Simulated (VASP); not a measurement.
# La4Al15Cu5 (a cell with a defect) in VASP: relaxation of the atoms with PBEsol

Aim: the relaxation of the atoms of La4Al15Cu5 (a cell with a defect) with PBEsol.

All numbers are computed with VASP 6.6.1; they aren't measurements. Logs are shortened: lines on timing, memory, paths and dates and some standing lists are left out, and cuts for length are marked.

## Step 1: The cell of the first run

The cell holds a defect, 24 atoms: a = 8.563 Å, b = 8.563 Å, c = 8.563 Å, α = 103.76°, β = 112.40°, γ = 112.40°.

## Step 2: Relaxation of the atoms, PBEsol

Contents of INCAR:

```
ALGO = Normal ; EDIFF = 1E-6
EDIFFG = -0.03 ; ENCUT = 520
GGA = PS ; IBRION = 2
ISIF = 2 ; ISMEAR = 0
KPAR = 2 ; LASPH = True
LCHARG = False ; LREAL = Auto
LWAVE = False ; NELM = 100
NSW = 60 ; PREC = Accurate
SIGMA = 0.05
```

Contents of KPOINTS:

```
k-points
0
Gamma
  3 3 3
```

Contents of POSCAR:

```
La4Al15Cu5
1.0
   -6.3905869408     -2.1301956469     -5.2860214699
    2.1301956469     -6.3905869408      5.2860214699
   -2.1301956469      6.3905869408      5.2860214699
Al Cu La
15 5 4
Direct
    0.4000000000      0.2045253816      0.0045253816
    0.2000000000      0.8045253816      0.2045253816
    0.0000000000      0.4045253816      0.4045253816
    0.6000000000      0.6045253816      0.8045253816
    0.8000000000      0.0045253816      0.6045253816
    0.5000000000      0.7461599789      0.2461599789
    0.3000000000      0.3461599789      0.4461599789
    0.1000000000      0.9461599789      0.6461599789
    0.7000000000      0.1461599789      0.0461599789
    0.9000000000      0.5461599789      0.8461599789
    0.7000000000      0.6461599789      0.5461599789
    0.5000000000      0.2461599789      0.7461599789
    0.3000000000      0.8461599789      0.9461599789
    0.9000000000      0.0461599789      0.3461599789
    0.1000000000      0.4461599789      0.1461599789
    0.4000000000      0.4314175649      0.2314175649
    0.2000000000      0.0314175649      0.4314175649
    0.0000000000      0.6314175649      0.6314175649
    0.6000000000      0.8314175649      0.0314175649
    0.8000000000      0.2314175649      0.8314175649
    0.2000000000      0.3957380957      0.7957380957
    0.0000000000      0.9957380957      0.9957380957
    0.6000000000      0.1957380957      0.3957380957
    0.8000000000      0.5957380957      0.1957380957
```

Potentials or basis: VASP PAW PBE potentials, release 64 (Al, Cu, La).

Command:

```bash
cat potpaw_PBE.64/Al/POTCAR potpaw_PBE.64/Cu/POTCAR potpaw_PBE.64/La/POTCAR > POTCAR
mpirun -np 2 vasp_std > vasp.out
```

OUTCAR:

```text
EDIFF = 1E-6
   EDIFFG = -0.03
   ENCUT = 520
   GGA = PS
   IBRION = 2
   ISIF = 2
   ISMEAR = 0
   LASPH = True
   LREAL = Auto
   NELM = 100
   NSW = 60
   PREC = Accurate

 ion  position               nearest neighbor table
   1  0.400  0.205  0.005-  16 2.40  12 2.71   8 2.71  13 2.71   9 2.71  21 3.16  24 3.16  23 3.16
                            22 3.16
   2  0.200  0.805  0.205-  17 2.40   6 2.71  13 2.71  15 2.71  10 2.71  22 3.16  23 3.16  24 3.16

   3  0.000  0.405  0.405-  18 2.40  14 2.71   7 2.71  15 2.71   9 2.71  23 3.16  24 3.16  21 3.16
[... 24 lines left out ...]
                            24 3.39  22 3.40  21 3.40
  16  0.400  0.431  0.231-   1 2.40  15 2.45   6 2.45  11 2.45   7 2.45
  17  0.200  0.031  0.431-   2 2.40   7 2.45  12 2.45   8 2.45  14 2.45
  18  0.000  0.631  0.631-   3 2.40   8 2.45  11 2.45  10 2.45  13 2.45
  19  0.600  0.831  0.031-   4 2.40  14 2.45   6 2.45  13 2.45   9 2.45
  20  0.800  0.231  0.831-   5 2.40   9 2.45  12 2.45  10 2.45  15 2.45
  21  0.200  0.396  0.796-   1 3.16   4 3.16   5 3.16   3 3.16  12 3.39   8 3.39   7 3.39  14 3.39
                            15 3.40  13 3.40   6 3.40  10 3.40
  22  0.000  0.996  0.996-   1 3.16   2 3.16   4 3.16   5 3.16  10 3.39   8 3.39  11 3.39  13 3.39
                             9 3.40  15 3.40  14 3.40   7 3.40
  23  0.600  0.196  0.396-   3 3.16   2 3.16   1 3.16   5 3.16   6 3.39   9 3.39  14 3.39  13 3.39
                            11 3.40  10 3.40   7 3.40  12 3.40
  24  0.800  0.596  0.196-   1 3.16   4 3.16   3 3.16   2 3.16  12 3.39   9 3.39  10 3.39  15 3.39
                            11 3.40  14 3.40   8 3.40   6 3.40

  LATTYP: Found a body centered tetragonal cell.
 ALAT       =     9.5265245438
 C/A-ratio  =     1.1097481449

  Lattice vectors:

 A1 = (  -2.1301956469,   6.3905869408,  -5.2860214699)
 A2 = (   2.1301956469,  -6.3905869408,  -5.2860214699)
 A3 = (  -6.3905869408,  -2.1301956469,   5.2860214699)

Analysis of symmetry for initial positions (statically):
=====================================================================
 Subroutine PRICEL returns:
 Original cell was already a primitive cell.

 Routine SETGRP: Setting up the symmetry group for a
 body centered tetragonal supercell.

 Subroutine GETGRP returns: Found  4 space group operations
 (whereof  1 operations were pure point group operations)
 out of a pool of 16 trial point group operations.

The static configuration has the point symmetry C_1 .
 The point group associated with its full space group is C_1 .

Analysis of symmetry for dynamics (positions and initial velocities):
=====================================================================
 Subroutine PRICEL returns:
 Original cell was already a primitive cell.

 Routine SETGRP: Setting up the symmetry group for a
 body centered tetragonal supercell.

 Subroutine GETGRP returns: Found  4 space group operations
 (whereof  1 operations were pure point group operations)
 out of a pool of 16 trial point group operations.

The dynamic configuration has the point symmetry C_1 .
 The point group associated with its full space group is C_1 .

 Subroutine INISYM returns: Found  4 space group operations
 (whereof  1 operations are pure point group operations),
 and found     1 'primitive' translations

----------------------------------------------------------------------------------------

                                     Primitive cell

  volume of cell :     479.7311

  direct lattice vectors                    reciprocal lattice vectors
    -6.390586941 -2.130195647 -5.286021470    -0.140832135 -0.046944045  0.000000000
     2.130195647 -6.390586941  5.286021470    -0.046944045 -0.093888090  0.094589097
    -2.130195647  6.390586941  5.286021470    -0.093888090  0.046944045  0.094589097

  length of vectors
     8.562672359  8.562672359  8.562672359     0.148450104  0.141300439  0.141300439

  position of ions in fractional coordinates (direct lattice)
     0.400000000  0.204525382  0.004525382
     0.200000000  0.804525382  0.204525382
     0.000000000  0.404525382  0.404525382
     0.600000000  0.604525382  0.804525382
     0.800000000  0.004525382  0.604525382
     0.500000000  0.746159979  0.246159979
[... 16 lines left out ...]
     0.600000000  0.195738096  0.395738096
[... 45 lines left out ...]
     0.049483368  0.047100146  0.047100146

  Shift w.r.t. Gamma in fractional coordinates (k-lattice)
     0.000000000  0.000000000  0.000000000

 Subroutine IBZKPT returns following result:
 ===========================================

 Found      6 irreducible k-points:

 Following reciprocal coordinates:
            Coordinates               Weight
  0.000000  0.000000  0.000000      1.000000
  0.333333  0.000000  0.000000      4.000000
  0.000000  0.333333  0.000000      8.000000
  0.333333  0.333333  0.000000      8.000000
 -0.333333  0.333333  0.333333      2.000000
  0.333333 -0.333333  0.333333      4.000000
   k-points           NKPTS =      6   k-points in BZ     NKDIM =      6   number of bands    NBANDS=     86
   number of dos      NEDOS =    301   number of ions     NIONS =     24
   total plane-waves  NPLWV = 262144
   dimension x,y,z NGX =    64 NGY =   64 NGZ =   64
   dimension x,y,z NGXF=   128 NGYF=  128 NGZF=  128
   ions per type =              15   5   4
   NGX,Y,Z   is equivalent  to a cutoff of  12.43, 12.43, 12.43 a.u.
   NGXF,Y,Z  is equivalent  to a cutoff of  24.85, 24.85, 24.85 a.u.
 SYSTEM =  unknown system
   PREC   = accura    normal or accurate (medium, high low for compatibility)
   ISTART =      0    job   : 0-new  1-cont  2-samecut
   ICHARG =      2    charge: 1-file 2-atom 10-const
   ISPIN  =      1    spin polarized calculation?
   LNONCOLLINEAR =      F non collinear calculations
   LSORBIT =      F    spin-orbit coupling
   LASPH  =      T    aspherical Exc in radial PAW
   ENCUT  =  520.0 eV  38.22 Ry    6.18 a.u.  15.92 15.92 15.92*2*pi/ulx,y,z
   NELM   =    100;   NELMIN=  2; NELMDL= -5     # of ELM steps
   EDIFF  = 0.1E-05   stopping-criterion for ELM
   LREAL  =      T    real-space projection
   EDIFFG = -.3E-01   stopping-criterion for IOM
   NSW    =     60    number of steps for IOM
   IBRION =      2    ionic relax: 0-MD 1-quasi-New 2-CG
   NFREE  =      1    steps in history (QN), initial steepest desc. (CG)
   ISIF   =      2    stress and relaxation
   ISYM   =      2    0-nonsym 1-usesym 2-fastsym
   POTIM  = 0.5000    time-step for ionic-motion
   TEBEG  =    0.0;   TEEND  =   0.0 temperature during run
   PSTRESS=    0.0 pullay stress
   NELECT =     144.0000    total number of electrons
   NUPDOWN=      -1.0000    fix difference up-down
   EMIN   =  10.00;   EMAX   =-10.00  energy-range for DOS
   EFERMI =   0.00;   METHOD = LEGACY
   ISMEAR =     0;   SIGMA  =   0.05  broadening in eV -4-tet -1-fermi 0-gaus
   EFERMI_NEDOS =   21; number of points for ismear=-14 and -15
   IALGO  =     38    algorithm
   IMIX   =      4    mixing-type and parameters
     AMIX     =   0.40;   BMIX     =  1.00
     AMIX_MAG =   1.60;   BMIX_MAG =  1.00
  volume/ion in A,a.u.               =      19.99       134.89
  Fermi-wavevector in a.u.,A,eV,Ry     =   1.096132  2.071390 16.347486  1.201506
  Thomas-Fermi vector in A             =   2.232469
   LORBIT       =      0    0 simple, 1 ext, 2 COOP (PROOUT), +10 PAW based schemes
   GGA     = PS    functional components
   LHFCALC =     F    Hartree Fock is set to
   AEXX    =    0.0000 exact exchange contribution
   IVDW    =     0    specifies the selected vdW correction
   LEPSILON=     F    determine dielectric tensor
   LRPA    =     F    only Hartree local field effects (RPA)
 conjugate gradient relaxation of ions
 non-spin polarized calculation
 Gauss-broadening in eV      SIGMA  =   0.05
  energy-cutoff  :      520.00
  volume of cell :      479.73
 maximum number of plane-waves:     12960
   NGX = 31   NGY = 31   NGZ = 31

--------------------------------------- Ionic step        1  -------------------------------------------

 number of electron     144.0000003 magnetization

 Free energy of the ion-electron system (eV)
  ---------------------------------------------------
  ext. energy  EPLUGINS =         0.00000000
  ---------------------------------------------------
  free energy    TOTEN  =      -111.42497216 eV

  energy without entropy =     -111.41052763  energy(sigma->0) =     -111.41774989

------------------------ aborting loop because EDIFF is reached ----------------------------------------

  FORCE on cell =-STRESS in cart. coord.  units (eV):
  Direction    XX          YY          ZZ          XY          YZ          ZX
  --------------------------------------------------------------------------------------
  -------------------------------------------------------------------------------------
  Total       -2.8559288     -2.8559288      1.4373919     -0.0000001     -0.0000000      0.0000000
  in kB       -9.5380602     -9.5380602      4.8005154     -0.0000003     -0.0000000      0.0000000
  external PRESSURE =      -4.7585350 kB  Pullay stress =       0.0000000 kB
[... 155 lines left out ...]
  FREE ENERGIE OF THE ION-ELECTRON SYSTEM (eV)
  ---------------------------------------------------
  free  energy   TOTEN  =      -111.5056684111 eV

  energy  without entropy=     -111.4894859789  energy(sigma->0) =     -111.49757719

[... ionic steps 4 to 8 ...]

--------------------------------------- Ionic step        9  -------------------------------------------

 number of electron     144.0000004 magnetization

------------------------ aborting loop because EDIFF is reached ----------------------------------------
[... 111 lines left out ...]
--------------------------------------- Ionic step       11  -------------------------------------------

 number of electron     144.0000007 magnetization

 Free energy of the ion-electron system (eV)
  ---------------------------------------------------
  ext. energy  EPLUGINS =         0.00000000
  ---------------------------------------------------
  free energy    TOTEN  =      -111.57208333 eV

  energy without entropy =     -111.55424985  energy(sigma->0) =     -111.56316659

 E-fermi :   6.7803     XC(G=0): -10.1242

 val. band max:        6.7720617431   @ k =   0.0000   0.0000   0.0000
 cond. band min:       6.7947501197   @ k =  -0.3333   0.3333   0.3333
 fundamental gap:      0.0226883767
 Fermi energy:         6.7803014511

 k-point     1 :       0.0000    0.0000    0.0000
  band No.  band energies     occupation
      1     -25.4335      2.00000
      2     -25.4162      2.00000
      3     -25.4162      2.00000
      4     -25.4158      2.00000
      5      -9.3786      2.00000
      6      -9.3624      2.00000
[... 511 lines left out ...]
     83       8.7688      0.00000
     84       8.8388      0.00000
 [bands above 84 left out]

------------------------ aborting loop because EDIFF is reached ----------------------------------------

  FORCE on cell =-STRESS in cart. coord.  units (eV):
  Direction    XX          YY          ZZ          XY          YZ          ZX
  --------------------------------------------------------------------------------------
  -------------------------------------------------------------------------------------
  Total       -3.4023616     -3.4023616      0.1001990     -0.0000000     -0.0000000      0.0000000
  in kB      -11.3630037    -11.3630037      0.3346386     -0.0000001     -0.0000000      0.0000000
  external PRESSURE =      -7.4637896 kB  Pullay stress =       0.0000000 kB
[... 39 lines left out ...]
  FREE ENERGIE OF THE ION-ELECTRON SYSTEM (eV)
  ---------------------------------------------------
  free  energy   TOTEN  =      -111.5720833295 eV

  energy  without entropy=     -111.5542498533  energy(sigma->0) =     -111.56316659

 reached required accuracy - stopping structural energy minimisation
```

Run time: 38 min. Hardware: 2 MPI ranks of Intel Xeon Platinum 8488C (Sapphire Rapids), shared host; peak memory 0.73 GiB.

Results:

* Free energy: -111.5721 eV
* Energy gained by relaxing: 6.1 meV/atom
* Ionic steps: 11
* Pressure after relaxing: -0.7 GPa
* Largest force after relaxing: 0.021 eV/Å
* Band gap on the k mesh: zero (bands 72 and 73 overlap by 0.35 eV)

Forces on the atoms (eV/Å):
```
Al   0.000  0.000  0.018
Al   0.016  0.011  0.009
Al  -0.011  0.016  0.009
Al  -0.016 -0.011  0.009
Al   0.011 -0.016  0.009
Al  -0.008 -0.006 -0.009
Al   0.008  0.006 -0.009
Al   0.018  0.006  0.003
Al  -0.018 -0.006  0.003
Al   0.000  0.000 -0.018
Al  -0.006  0.008 -0.009
Al   0.006 -0.018  0.003
Al  -0.006  0.018  0.003
Al   0.000  0.000 -0.018
Al   0.006 -0.008 -0.009
Cu   0.000  0.000 -0.019
Cu  -0.002  0.002  0.006
Cu  -0.002 -0.002  0.006
Cu   0.002 -0.002  0.006
Cu   0.002  0.002  0.006
La  -0.005  0.002  0.000
La  -0.002 -0.005  0.000
La   0.005 -0.002  0.000
La   0.002  0.005  0.000
```

The path:
| step | energy change (eV) | largest force (eV/Å) | pressure (GPa) |
| --- | --- | --- | --- |
| 1 | 0.0000 | 0.3652 | -0.48 |
| 2 | -0.0320 | 0.2848 | -0.50 |
| 3 | -0.0807 | 0.2568 | -0.57 |
| 4 | -0.0823 | 0.2989 | -0.61 |
| 5 | -0.1042 | 0.1064 | -0.62 |
| 6 | -0.1154 | 0.3096 | -0.66 |
| 7 | -0.1318 | 0.1428 | -0.65 |
| 8 | -0.1364 | 0.1343 | -0.68 |
| 9 | -0.1437 | 0.0826 | -0.72 |
| 10 | -0.1450 | 0.0528 | -0.73 |
| 11 | -0.1471 | 0.0211 | -0.75 |

Final structure:
```yaml
crystal:
  lattice:
    - [-6.39059, -2.13020, -5.28602]
    - [2.13020, -6.39059, 5.28602]
    - [-2.13020, 6.39059, 5.28602]
  atoms:
    - { symbol: Al, position: [0.40000, 0.19333, 0.99333] }
    - { symbol: Al, position: [0.21002, 0.80426, 0.22506] }
    - { symbol: Al, position: [0.02080, 0.42506, 0.41504] }
    - { symbol: Al, position: [0.58998, 0.61504, 0.79424] }
    - { symbol: Al, position: [0.77920, 0.99424, 0.60426] }
    - { symbol: Al, position: [0.49619, 0.73900, 0.24513] }
    - { symbol: Al, position: [0.30381, 0.34895, 0.44282] }
    - { symbol: Al, position: [0.09341, 0.94021, 0.63884] }
    - { symbol: Al, position: [0.70659, 0.14542, 0.04679] }
    - { symbol: Al, position: [0.90000, 0.55389, 0.85389] }
    - { symbol: Al, position: [0.69387, 0.64282, 0.53900] }
    - { symbol: Al, position: [0.50137, 0.24679, 0.74021] }
    - { symbol: Al, position: [0.29863, 0.83884, 0.94542] }
    - { symbol: Al, position: [0.90000, 0.05389, 0.35389] }
    - { symbol: Al, position: [0.10613, 0.44513, 0.14895] }
    - { symbol: Cu, position: [0.40000, 0.41932, 0.21932] }
    - { symbol: Cu, position: [0.19493, 0.03540, 0.42884] }
    - { symbol: Cu, position: [0.99344, 0.62884, 0.63391] }
    - { symbol: Cu, position: [0.60507, 0.83391, 0.04047] }
    - { symbol: Cu, position: [0.80656, 0.24047, 0.83540] }
    - { symbol: La, position: [0.19718, 0.39101, 0.79589] }
    - { symbol: La, position: [0.00488, 0.99589, 0.99871] }
    - { symbol: La, position: [0.60282, 0.19871, 0.39383] }
    - { symbol: La, position: [0.79512, 0.59383, 0.19101] }
```

Caveat: the PAW data sets were made with another functional, which shifts forces and pressure a little; spin-orbit coupling is left out, which moves the levels of the heavy elements.

The gap in the log of VASP goes by the Fermi energy; the results here count the filled bands.